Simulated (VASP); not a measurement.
# ScIr (P4mm) in VASP: notebook

The runs below take ScIr through single point, with PBEsol.

Everything below comes from runs of VASP 6.6.1. Logs are shortened: lines on timing, memory, paths and dates and some standing lists are left out, and cuts for length are marked.

## Step 1: The cell of the first run

The structure is tetragonal, space group P4mm (No. 99). The conventional cell has a = 3.206 Å, b = 3.206 Å, c = 3.206 Å, α = 90.00°, β = 90.00°, γ = 90.00°. Sc (site symmetry 4mm) has 8 Ir at 2.64 to 2.93 Å and 6 Sc at 3.21 Å within 3.5 Å. Ir (site symmetry 4mm) has 8 Sc at 2.64 to 2.93 Å and 6 Ir at 3.21 Å within 3.5 Å.

## Step 2: Single point, PBEsol (all Ir atoms moved -0.250 Å, as atom 2 along Cartesian [1 0 0])

INCAR reads:

```
SYSTEM = ScIr
PREC     = Accurate       ! precision mode
ENCUT    = 520            ! plane-wave cutoff, eV
EDIFF    = 1E-6           ! SCF threshold, eV
ISMEAR   = 0              ! smearing method
SIGMA    = 0.15           ! smearing width, eV
LREAL    = .False.        ! projectors in reciprocal space
LASPH    = .True.         ! aspherical terms in the spheres
NELM     = 80             ! most SCF steps
ALGO     = Fast           ! electronic algorithm
ISIF     = 2              ! what is computed and relaxed
LWAVE    = .False.        ! write WAVECAR
LCHARG   = .False.        ! write CHGCAR
GGA      = PS             ! functional
NBANDS   = 17             ! bands
```

KPOINTS reads:

```
Automatic mesh
0
Gamma
  14 14 14
  0 0 0
```

POSCAR reads:

```
ScIr
1.0
    3.2060000000      0.0000000000      0.0000000000
    0.0000000000      3.2060000000      0.0000000000
    0.0000000000      0.0000000000      3.2060000000
Sc Ir
1 1
Direct
    0.5000000000      0.5000000000      0.5000000000
   -0.0779787898      0.0000000000      0.0000000000
```

Potentials or basis: VASP PAW PBE potentials, release 64 (Sc_sv, Ir).

The run is started by

```sh
$ cat potpaw_PBE.64/Sc_sv/POTCAR potpaw_PBE.64/Ir/POTCAR > POTCAR
$ mpirun -np 1 vasp_std > vasp.out
```

OUTCAR:

```text
SYSTEM = ScIr
   PREC = Accurate
   ENCUT = 520
   EDIFF = 1E-6
   ISMEAR = 0
   LREAL = .False.
   LASPH = .True.
   NELM = 80
   ISIF = 2
   GGA = PS

 ion  position               nearest neighbor table
   1  0.500  0.500  0.500-   2 2.64   2 2.64   2 2.64   2 2.64   2 2.93   2 2.93   2 2.93   2 2.93

   2  0.922  0.000  0.000-   1 2.64   1 2.64   1 2.64   1 2.64   1 2.93   1 2.93   1 2.93   1 2.93

  LATTYP: Found a simple cubic cell.
 ALAT       =     3.2060000000

  Lattice vectors:

 A1 = (   3.2060000000,   0.0000000000,   0.0000000000)
 A2 = (   0.0000000000,   3.2060000000,   0.0000000000)
 A3 = (   0.0000000000,   0.0000000000,   3.2060000000)

Analysis of symmetry for initial positions (statically):
=====================================================================
 Subroutine PRICEL returns:
 Original cell was already a primitive cell.

 Routine SETGRP: Setting up the symmetry group for a
 simple cubic supercell.

 Subroutine GETGRP returns: Found  8 space group operations
 (whereof  8 operations were pure point group operations)
 out of a pool of 48 trial point group operations.

The static configuration has the point symmetry C_4v.

Analysis of symmetry for dynamics (positions and initial velocities):
=====================================================================
 Subroutine PRICEL returns:
 Original cell was already a primitive cell.

 Routine SETGRP: Setting up the symmetry group for a
 simple cubic supercell.

 Subroutine GETGRP returns: Found  8 space group operations
 (whereof  8 operations were pure point group operations)
 out of a pool of 48 trial point group operations.

The dynamic configuration has the point symmetry C_4v.

 Subroutine INISYM returns: Found  8 space group operations
 (whereof  8 operations are pure point group operations),
 and found     1 'primitive' translations

----------------------------------------------------------------------------------------

                                     Primitive cell

  volume of cell :      32.9527

  direct lattice vectors                    reciprocal lattice vectors
     3.206000000  0.000000000  0.000000000     0.311915159  0.000000000  0.000000000
     0.000000000  3.206000000  0.000000000     0.000000000  0.311915159  0.000000000
     0.000000000  0.000000000  3.206000000     0.000000000  0.000000000  0.311915159

  length of vectors
     3.206000000  3.206000000  3.206000000     0.311915159  0.311915159  0.311915159

  position of ions in fractional coordinates (direct lattice)
     0.500000000  0.500000000  0.500000000
     0.922021210  0.000000000  0.000000000

  ion indices of the primitive-cell ions
   primitive index   ion index
                 1           1
                 2           2

----------------------------------------------------------------------------------------

 KPOINTS: Automatic mesh

Automatic generation of k-mesh.
 Grid dimensions read from file:
 generate k-points for:   14   14   14

 Generating k-lattice:

  Cartesian coordinates                     Fractional coordinates (reciprocal lattice)
     0.022279654  0.000000000  0.000000000     0.071428571  0.000000000  0.000000000
     0.000000000  0.022279654  0.000000000     0.000000000  0.071428571  0.000000000
     0.000000000  0.000000000  0.022279654     0.000000000  0.000000000  0.071428571

  Length of vectors
     0.022279654  0.022279654  0.022279654

  Shift w.r.t. Gamma in fractional coordinates (k-lattice)
     0.000000000  0.000000000  0.000000000

 Subroutine IBZKPT returns following result:
 ===========================================

 Found    288 irreducible k-points:

 Following reciprocal coordinates:
            Coordinates               Weight
  0.000000  0.000000  0.000000      1.000000
  0.071429  0.000000  0.000000      2.000000
  0.000000  0.071429  0.000000      4.000000
  0.142857  0.000000  0.000000      2.000000
  0.000000  0.142857  0.000000      4.000000
  0.214286  0.000000  0.000000      2.000000
[... 16 lines left out ...]
  0.071429  0.000000  0.214286      8.000000
  0.285714  0.071429  0.000000      8.000000
 [... further k-points ...]
   k-points           NKPTS =    288   k-points in BZ     NKDIM =    288   number of bands    NBANDS=     17
   number of dos      NEDOS =    301   number of ions     NIONS =      2
   total plane-waves  NPLWV =  13824
   dimension x,y,z NGX =    24 NGY =   24 NGZ =   24
   dimension x,y,z NGXF=    48 NGYF=   48 NGZF=   48
   ions per type =               1   1
   NGX,Y,Z   is equivalent  to a cutoff of  12.45, 12.45, 12.45 a.u.
   NGXF,Y,Z  is equivalent  to a cutoff of  24.89, 24.89, 24.89 a.u.
 SYSTEM =  ScIr
   PREC   = accura    normal or accurate (medium, high low for compatibility)
   ISTART =      0    job   : 0-new  1-cont  2-samecut
   ICHARG =      2    charge: 1-file 2-atom 10-const
   ISPIN  =      1    spin polarized calculation?
   LNONCOLLINEAR =      F non collinear calculations
   LSORBIT =      F    spin-orbit coupling
   LASPH  =      T    aspherical Exc in radial PAW
   ENCUT  =  520.0 eV  38.22 Ry    6.18 a.u.   5.96  5.96  5.96*2*pi/ulx,y,z
   NELM   =     80;   NELMIN=  2; NELMDL= -5     # of ELM steps
   EDIFF  = 0.1E-05   stopping-criterion for ELM
   LREAL  =      F    real-space projection
   EDIFFG = 0.1E-04   stopping-criterion for IOM
   NSW    =      0    number of steps for IOM
   IBRION =     -1    ionic relax: 0-MD 1-quasi-New 2-CG
   NFREE  =      0    steps in history (QN), initial steepest desc. (CG)
   ISIF   =      2    stress and relaxation
   ISYM   =      2    0-nonsym 1-usesym 2-fastsym
   POTIM  = 0.5000    time-step for ionic-motion
   TEBEG  =    0.0;   TEEND  =   0.0 temperature during run
   PSTRESS=    0.0 pullay stress
   NELECT =      20.0000    total number of electrons
   NUPDOWN=      -1.0000    fix difference up-down
   EMIN   =  10.00;   EMAX   =-10.00  energy-range for DOS
   EFERMI =   0.00;   METHOD = LEGACY
   ISMEAR =     0;   SIGMA  =   0.15  broadening in eV -4-tet -1-fermi 0-gaus
   EFERMI_NEDOS =   21; number of points for ismear=-14 and -15
   IALGO  =     68    algorithm
   IMIX   =      4    mixing-type and parameters
     AMIX     =   0.40;   BMIX     =  1.00
     AMIX_MAG =   1.60;   BMIX_MAG =  1.00
  volume/ion in A,a.u.               =      16.48       111.19
  Fermi-wavevector in a.u.,A,eV,Ry     =   1.386079  2.619309 26.139716  1.921215
  Thomas-Fermi vector in A             =   2.510429
   LORBIT       =      0    0 simple, 1 ext, 2 COOP (PROOUT), +10 PAW based schemes
   GGA     = PS    functional components
   LHFCALC =     F    Hartree Fock is set to
   AEXX    =    0.0000 exact exchange contribution
   IVDW    =     0    specifies the selected vdW correction
   LEPSILON=     F    determine dielectric tensor
   LRPA    =     F    only Hartree local field effects (RPA)
 non-spin polarized calculation
 RMM-DIIS sequential band-by-band and
 Gauss-broadening in eV      SIGMA  =   0.15
  energy-cutoff  :      520.00
  volume of cell :       32.95
 maximum number of plane-waves:       912
 NGX is ok and might be reduce to    24
   NGX = 11   NGY = 11   NGZ = 11

 number of electron      20.0000007 magnetization

 Free energy of the ion-electron system (eV)
  ---------------------------------------------------
  ext. energy  EPLUGINS =         0.00000000
  ---------------------------------------------------
  free energy    TOTEN  =       -18.26490163 eV

  energy without entropy =      -18.25548878  energy(sigma->0) =      -18.26019521

 E-fermi :   7.1189     XC(G=0): -12.4623

 val. band max:        7.1176653698   @ k =   0.3571   0.0714   0.5000
 cond. band min:       7.1252602818   @ k =   0.0000   0.5000   0.3571
 fundamental gap:      0.0075949120
 Fermi energy:         7.1189178882

 k-point     1 :       0.0000    0.0000    0.0000
  band No.  band energies     occupation
      1     -41.6977      2.00000
      2     -20.3528      2.00000
      3     -20.3310      2.00000
      4     -20.3310      2.00000
      5      -0.7960      2.00000
      6       2.0920      2.00000
[... 9 lines left out ...]
     16      15.4341      0.00000
     17      15.4397      0.00000

 k-point     2 :       0.0714    0.0000    0.0000
  band No.  band energies     occupation
      1     -41.6962      2.00000
      2     -20.3687      2.00000
      3     -20.3304      2.00000
      4     -20.3304      2.00000
      5      -0.6943      2.00000
      6       2.1306      2.00000
[... 9 lines left out ...]
     16      15.7415      0.00000
     17      15.7839      0.00000

 k-point     3 :       0.0000    0.0714    0.0000
  band No.  band energies     occupation
      1     -41.6962      2.00000
      2     -20.3520      2.00000
      3     -20.3471      2.00000
      4     -20.3306      2.00000
      5      -0.6933      2.00000
      6       2.1570      2.00000
[... 9 lines left out ...]
     16      15.0297      0.00000
     17      15.8172      0.00000

 k-point     4 :       0.1429    0.0000    0.0000
  band No.  band energies     occupation
      1     -41.6918      2.00000
      2     -20.4131      2.00000
      3     -20.3286      2.00000
      4     -20.3286      2.00000
      5      -0.3974      2.00000
      6       2.2426      2.00000
[... 9 lines left out ...]
     16      14.6993      0.00000
     17      16.6628      0.00000

 k-point     5 :       0.0000    0.1429    0.0000
  band No.  band energies     occupation
      1     -41.6917      2.00000
      2     -20.3924      2.00000
      3     -20.3493      2.00000
      4     -20.3294      2.00000
      5      -0.3935      2.00000
      6       2.3259      2.00000
[... 9 lines left out ...]
     16      14.0792      0.00000
     17      16.9091      0.00000

 k-point     6 :       0.2143    0.0000    0.0000
  band No.  band energies     occupation
      1     -41.6855      2.00000
      2     -20.4765      2.00000
      3     -20.3260      2.00000
      4     -20.3260      2.00000
      5       0.0679      2.00000
      6       2.4166      2.00000
[... 9 lines left out ...]
     16      13.6114      0.00000
     17      17.8328      0.00000

 k-point     7 :       0.0000    0.2143    0.0000
  band No.  band energies     occupation
      1     -41.6852      2.00000
      2     -20.4569      2.00000
      3     -20.3455      2.00000
      4     -20.3277      2.00000
      5       0.0764      2.00000
      6       2.5252      2.00000
[... 9 lines left out ...]
     16      13.0273      0.00000
     17      17.8692      0.00000

 k-point     8 :       0.2857    0.0000    0.0000
  band No.  band energies     occupation
      1     -41.6785      2.00000
      2     -20.5460      2.00000
      3     -20.3231      2.00000
      4     -20.3231      2.00000
      5       0.6497      2.00000
      6       2.6306      2.00000
[... 9 lines left out ...]
     16      12.7730      0.00000
     17      19.1573      0.00000
[... 203 lines left out ...]
      1     -41.6902      2.00000
      2     -20.3919      2.00000
      3     -20.3483      2.00000
      4     -20.3444      2.00000
      5      -0.2973      2.00000
      6       2.4008      2.00000
[... 9 lines left out ...]
     16      14.3940      0.00000
     17      16.3522      0.00000

 k-point    20 :       0.0714    0.0000    0.1429
  band No.  band energies     occupation
      1     -41.6902      2.00000
      2     -20.3920      2.00000
      3     -20.3638      2.00000
      4     -20.3286      2.00000
      5      -0.2977      2.00000
      6       2.3613      2.00000
[... 9 lines left out ...]
     16      14.4088      0.00000
     17      16.5221      0.00000

 k-point    21 :       0.2143    0.0714    0.0000
  band No.  band energies     occupation
      1     -41.6841      2.00000
      2     -20.4747      2.00000
      3     -20.3408      2.00000
      4     -20.3251      2.00000
      5       0.1567      2.00000
      6       2.4719      2.00000
[... 9 lines left out ...]
     16      13.7782      0.00000
     17      17.3636      0.00000

 k-point    22 :       0.0000    0.2143    0.0714
  band No.  band energies     occupation
      1     -41.6838      2.00000
      2     -20.4555      2.00000
      3     -20.3444      2.00000
      4     -20.3423      2.00000
      5       0.1639      2.00000
      6       2.5923      2.00000
[... 9 lines left out ...]
     16      13.3032      0.00000
     17      17.4886      0.00000

 k-point    23 :       0.0714    0.0000    0.2143
  band No.  band energies     occupation
      1     -41.6838      2.00000
      2     -20.4555      2.00000
      3     -20.3600      2.00000
      4     -20.3266      2.00000
      5       0.1640      2.00000
      6       2.5624      2.00000
[... 9 lines left out ...]
     16      13.3249      0.00000
     17      17.3658      0.00000

 k-point    24 :       0.2857    0.0714    0.0000
  band No.  band energies     occupation
      1     -41.6771      2.00000
      2     -20.5436      2.00000
      3     -20.3373      2.00000
      4     -20.3220      2.00000
      5       0.7263      2.00000
      6       2.6793      2.00000
[... 9 lines left out ...]
     16      12.8812      0.00000
     17      18.5756      0.00000

 [... further k-points ...]

------------------------ aborting loop because EDIFF is reached ----------------------------------------

  FORCE on cell =-STRESS in cart. coord.  units (eV):
  Direction    XX          YY          ZZ          XY          YZ          ZX
  --------------------------------------------------------------------------------------
  -------------------------------------------------------------------------------------
  Total       -0.3327872      0.4209623      0.4209623      0.0000000      0.0000000      0.0000000
  in kB      -16.1803042     20.4674286     20.4674286      0.0000000      0.0000000      0.0000000
  external PRESSURE =       8.2515177 kB  Pullay stress =       0.0000000 kB

 VOLUME and BASIS-vectors are now :
 -----------------------------------------------------------------------------
  energy-cutoff  :      520.00
  volume of cell :       32.95
      direct lattice vectors                 reciprocal lattice vectors
     3.206000000  0.000000000  0.000000000     0.311915159  0.000000000  0.000000000
     0.000000000  3.206000000  0.000000000     0.000000000  0.311915159  0.000000000
     0.000000000  0.000000000  3.206000000     0.000000000  0.000000000  0.311915159

 POSITION                                       TOTAL-FORCE (eV/Angst)
 -----------------------------------------------------------------------------------
      1.60300      1.60300      1.60300        -1.492548     -0.000000      0.000000
      2.95600      0.00000      0.00000         1.492548      0.000000     -0.000000
 -----------------------------------------------------------------------------------
    total drift:                                0.002381      0.000000      0.000000

  FREE ENERGIE OF THE ION-ELECTRON SYSTEM (eV)
  ---------------------------------------------------
  free  energy   TOTEN  =       -18.2649016332 eV

  energy  without entropy=      -18.2554887813  energy(sigma->0) =      -18.26019521
```

Run time: 53 s. Hardware: 1 thread of Intel Xeon 6975P-C (Granite Rapids), shared host; peak memory 0.28 GiB.

Results:

* Free energy: -18.2649 eV
* Pressure: 0.8 GPa
* Largest force: 1.493 eV/Å
* Band gap on the k mesh: zero (bands 10 and 11 overlap by 0.44 eV)

Forces in eV/Å, atoms in the order of the input:
```
Sc  -1.493  0.000  0.000
Ir   1.493  0.000  0.000
```

Levels at points of the mesh, in eV from the Fermi level:
| k point | band 7 | band 8 | band 9 | band 10 | band 11 | band 12 | band 13 | band 14 |
| --- | --- | --- | --- | --- | --- | --- | --- | --- |
| (0.00, 0.00, 0.00) | -4.80 | -1.96 | -1.71 | -1.71 | 1.85 | 2.50 | 4.27 | 4.27 |
| (0.50, 0.00, 0.00) | -2.96 | -2.22 | -2.22 | -1.44 | 0.35 | 0.54 | 1.78 | 1.78 |
| (0.00, 0.50, 0.00) | -3.00 | -2.52 | -2.35 | -1.42 | 0.39 | 0.75 | 2.05 | 2.13 |
| (0.50, 0.50, 0.00) | -3.20 | -3.19 | -0.28 | 0.22 | 0.77 | 1.15 | 3.17 | 4.44 |
| (0.00, 0.50, 0.50) | -3.00 | -3.00 | -0.27 | 0.16 | 0.90 | 0.90 | 2.64 | 4.22 |
| (0.50, 0.50, 0.50) | -3.58 | -1.04 | -0.94 | -0.94 | -0.19 | -0.17 | 4.43 | 4.52 |

Caveat: the cell differs from its parent crystal (all Ir atoms moved -0.250 Å, as atom 2 along Cartesian [1 0 0]); the PAW data sets were made with another functional, which shifts forces and pressure a little; spin-orbit coupling is left out, which moves the levels of the heavy elements.

[end of part 1 of 2]
